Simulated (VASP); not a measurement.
# Lattice of VSe2, functional by functional, part 3 of 3

How much does the relaxed cell of VSe2 depend on the functional? The starting structure is a cell with measured lattice constants from the literature and the atomic positions of a computed structure of the Materials Project. The first relaxation on each setting starts from this cell expanded by 3 % in volume.

VASP 6.6.1.

Results so far: PBEsol 19.11 Å³ an atom; LDA 18.12 Å³ an atom; PBE 21.77 Å³ an atom; PBEsol + D3(BJ) 17.38 Å³ an atom; r2SCAN 21.44 Å³ an atom; PBEsol+U (V d 3.25 eV) 20.54 Å³ an atom.

**8. Relaxation with LDA+U (V d 3.25 eV)**

Level of this step: LDA, DFT+U (V d 3.25 eV), spin-polarised from an antiferromagnetic start; plane waves and PAW (Se, V_sv) (VASP).

This run starts from the cell of an earlier relaxation, which isn't shown; the restart sets up the plane waves anew.

File INCAR:

```
SYSTEM = VSe2
PREC = Accurate
ENCUT = 450
EDIFF = 1E-06
NELM = 100
ISMEAR = 0
SIGMA = 0.05
LREAL = .FALSE.
ALGO = Normal
GGA = CA
NBANDS = 34
ISPIN = 2
MAGMOM = 0 0 0 0 2 -2
LDAU = .TRUE.
LDAUTYPE = 2
LDAUL = -1 2
LDAUU = 0 3.25
LDAUJ = 0 0
LDAUPRINT = 1
LASPH = .TRUE.
LMAXMIX = 4
LORBIT = 11
LWAVE = .FALSE.
LCHARG = .FALSE.
KPAR = 8
IBRION = 2
NSW = 50
ISIF = 3
EDIFFG = -0.006
```

File POSCAR:

```
VSe2
1.0
    3.3904869477      0.0000000000      0.0000000000
   -1.6952434739      2.9362478279      0.0000000000
    0.0000000000      0.0000000000     11.6614201101
Se V
4 2
Direct
    0.3333333333      0.6666666667      0.1303313774
    0.3333333333      0.6666666667      0.6303313774
    0.6666666667      0.3333333333      0.3696686226
    0.6666666667      0.3333333333      0.8696686226
    0.0000000000      0.0000000000      0.0000000000
    0.0000000000      0.0000000000      0.5000000000
```

File KPOINTS:

```
Automatic mesh
0
Gamma
9 9 4
0 0 0
```

The projector-augmented-wave data sets are Se and V_sv (LDA family, release 64).

On the command line:

```bash
$ mpirun -np 8 vasp_std
```

Log:

```text
[... set-up lines as in an earlier step ...]
 entering main loop
       N       E                     dE             d eps       ncg     rms          rms(c)
DAV:   1     0.466534282200E+03    0.46653E+03   -0.23187E+04  6528   0.127E+03
DAV:   2     0.117722514329E+01   -0.46536E+03   -0.44622E+03  6378   0.375E+02
DAV:   3    -0.391014824154E+02   -0.40279E+02   -0.38635E+02  7640   0.982E+01
DAV:   4    -0.402804909976E+02   -0.11790E+01   -0.11721E+01  6866   0.153E+01
[...]
DAV:  18    -0.343849831532E+02    0.12124E-04   -0.22476E-05  6546   0.379E-02    0.182E-02
DAV:  19    -0.343849838417E+02   -0.68843E-06   -0.30791E-05  6474   0.217E-02    0.695E-03
DAV:  20    -0.343849838318E+02    0.98207E-08   -0.25330E-06  4140   0.951E-03
   1 F= -.34384984E+02 E0= -.34383960E+02  d E =-.343850E+02  mag=    -0.0000
[...]
N       E                     dE             d eps       ncg     rms          rms(c)
DAV:   1    -0.343854794881E+02   -0.49565E-03   -0.75588E-03  5896   0.834E-01    0.222E-01
[...]
DAV:   3    -0.343850234981E+02    0.10654E-02   -0.22486E-03  6448   0.474E-01    0.518E-02
DAV:   4    -0.343849974016E+02    0.26096E-04   -0.19640E-04  5852   0.845E-02    0.159E-02
DAV:   5    -0.343849957448E+02    0.16568E-05   -0.50976E-06  5628   0.162E-02    0.844E-03
DAV:   6    -0.343849958754E+02   -0.13058E-06   -0.17366E-06  3024   0.778E-03
   2 F= -.34384996E+02 E0= -.34383964E+02  d E =-.120435E-04  mag=     0.0000
 trial-energy change:   -0.000012  1 .order   -0.000009   -0.000037    0.000019
 step:   0.6611(harm=  0.6611)  dis= 0.00006  next Energy=   -34.384996 (dE=-0.124E-04)
[...]
N       E                     dE             d eps       ncg     rms          rms(c)
DAV:   1    -0.343850533596E+02   -0.57615E-04   -0.87250E-04  5896   0.281E-01    0.755E-02
DAV:   2    -0.343851259393E+02   -0.72580E-04   -0.60964E-04  6500   0.248E-01    0.100E-01
DAV:   3    -0.343850002413E+02    0.12570E-03   -0.25517E-04  6468   0.160E-01    0.159E-02
DAV:   4    -0.343849982151E+02    0.20262E-05   -0.22487E-05  5852   0.259E-02    0.597E-03
DAV:   5    -0.343849979122E+02    0.30291E-06   -0.65973E-07  3336   0.658E-03
   3 F= -.34384998E+02 E0= -.34383969E+02  d E =-.140803E-04  mag=    -0.0000
[...]
reached required accuracy - stopping structural energy minimisation
```

It took 31 s on 8 MPI ranks of Intel Xeon 6975P-C (Granite Rapids), shared host; peak memory 3 GiB; 4.1 min of CPU time.

OUTCAR, selected parts (step 8):

```text
  Total        0.0088531      0.0088531     -0.0180011     -0.0000000      0.0000000      0.0000000
  in kB        0.1222383      0.1222383     -0.2485501     -0.0000000      0.0000000      0.0000000
  external PRESSURE =      -0.0013578 kB  Pullay stress =       0.0000000 kB

 POSITION                                       TOTAL-FORCE (eV/Angst)
 -----------------------------------------------------------------------------------
     -0.00000      1.95736      1.51926        -0.000000     -0.000000      0.005598
     -0.00000      1.95736      7.34795        -0.000000     -0.000000      0.005598
      1.69513      0.97868      4.30943         0.000000      0.000000     -0.005598
      1.69513      0.97868     10.13812         0.000000      0.000000     -0.005598
      0.00000      0.00000      0.00000         0.000000     -0.000000      0.000000
     -0.00000      0.00000      5.82869         0.000000      0.000000      0.000000
 -----------------------------------------------------------------------------------
    total drift:                               -0.000000      0.000000      0.000000

  FREE ENERGIE OF THE ION-ELECTRON SYSTEM (eV)
  ---------------------------------------------------
  free  energy   TOTEN  =       -34.3849979122 eV

  energy  without entropy=      -34.3829407585  energy(sigma->0) =      -34.38396934

 magnetization (x)
# of ion       s       p       d       tot
------------------------------------------
    1       -0.001  -0.107   0.006  -0.101
    2        0.001   0.107  -0.006   0.101
    3        0.001   0.107  -0.006   0.101
    4       -0.001  -0.107   0.006  -0.101
    5        0.015   0.005   1.229   1.248
    6       -0.015  -0.005  -1.229  -1.248
--------------------------------------------------
tot          0.000  -0.000   0.000  -0.000

[... 2 parts as in an earlier step ...]

[... 2 further parts left out ...]
[key lines of the parts left out:]
E-fermi :   6.0303
```

With LDA+U (V d 3.25 eV) the relaxed cell holds 19.339 Å³ an atom, -2.55 % against the measured cell, with a = 3.390 Å and c = 5.829 Å. That is +1.22 % from PBEsol. Pressures at 0.985 and 1.015 times this volume, from two more relaxations that aren't shown, give a bulk modulus of 37.9 GPa.

**9. Comparison**

```csv
level,volume (Å³/atom),against the measured cell (%),a (Å),c (Å),bulk modulus (GPa),pressure left (GPa),core minutes
PBEsol,19.106,-3.73,3.2751,6.1703,28.2,0.03,49.7
LDA,18.122,-8.69,3.2521,5.9356,49.3,0.01,61.6
PBE,21.772,9.71,3.3445,6.7427,10.6,0.0,47.6
PBEsol + D3(BJ),17.377,-12.44,3.2385,5.7396,64.8,0.01,45.3
r2SCAN,21.44,8.03,3.4206,6.3476,20.9,-0.01,132.0
PBEsol+U (V d 3.25 eV),20.539,3.49,3.4298,6.0483,24.0,0.0,32.5
LDA+U (V d 3.25 eV),19.339,-2.55,3.3903,5.8287,37.9,0.0,27.5
```

Core minutes are wall time times ranks, summed over the relaxations behind a row (those for a bulk modulus apart), on shared hosts.

**10. Results**

- volume, PBEsol: 19.11 Å³/atom
- volume, LDA: 18.12 Å³/atom
- volume, PBE: 21.77 Å³/atom
- volume, PBEsol + D3(BJ): 17.38 Å³/atom
- volume, r2SCAN: 21.44 Å³/atom
- volume, PBEsol+U (V d 3.25 eV): 20.54 Å³/atom
- volume, LDA+U (V d 3.25 eV): 19.34 Å³/atom

What this shows: Across 7 levels the volume of VSe2 spans 25.3 %, from 17.38 Å³ an atom (PBEsol + D3(BJ)) to 21.77 Å³ (PBE). Against the measured volume of the starting structure, LDA+U (V d 3.25 eV) comes nearest (-2.6 %) and PBEsol + D3(BJ) lies farthest (-12.4 %). The measured cell holds zero-point expansion and, unless it was taken cold, thermal expansion, which the runs lack, so small differences decide nothing. Adding D3(BJ) to PBEsol changes the volume by -9.0 %. The bulk modulus goes from 10.6 GPa (PBE) to 64.8 GPa (PBEsol + D3(BJ)). The bonds form layers, and levels without a dispersion term can match their spacing only by luck. The largest site moment differs between levels, from 0.00 to 1.36 μB, which bears on the volume too. All runs keep the symmetry of the start, so they can't find a distortion of lower symmetry. Further runs on this material are not shown.

[Lines on the potential files, build, host, timing and source positions are cut from VASP's logs without a mark.]

[Logs are printed without paths, hosts, clocks, repeated set-up lines and the standing remarks that a program may print on its own settings, such as how far it seeks lower states.]

[Hosts, paths, dates, database ids (printed as entryN), source tags and the programs' standing remarks are cut or masked in the printed files.]
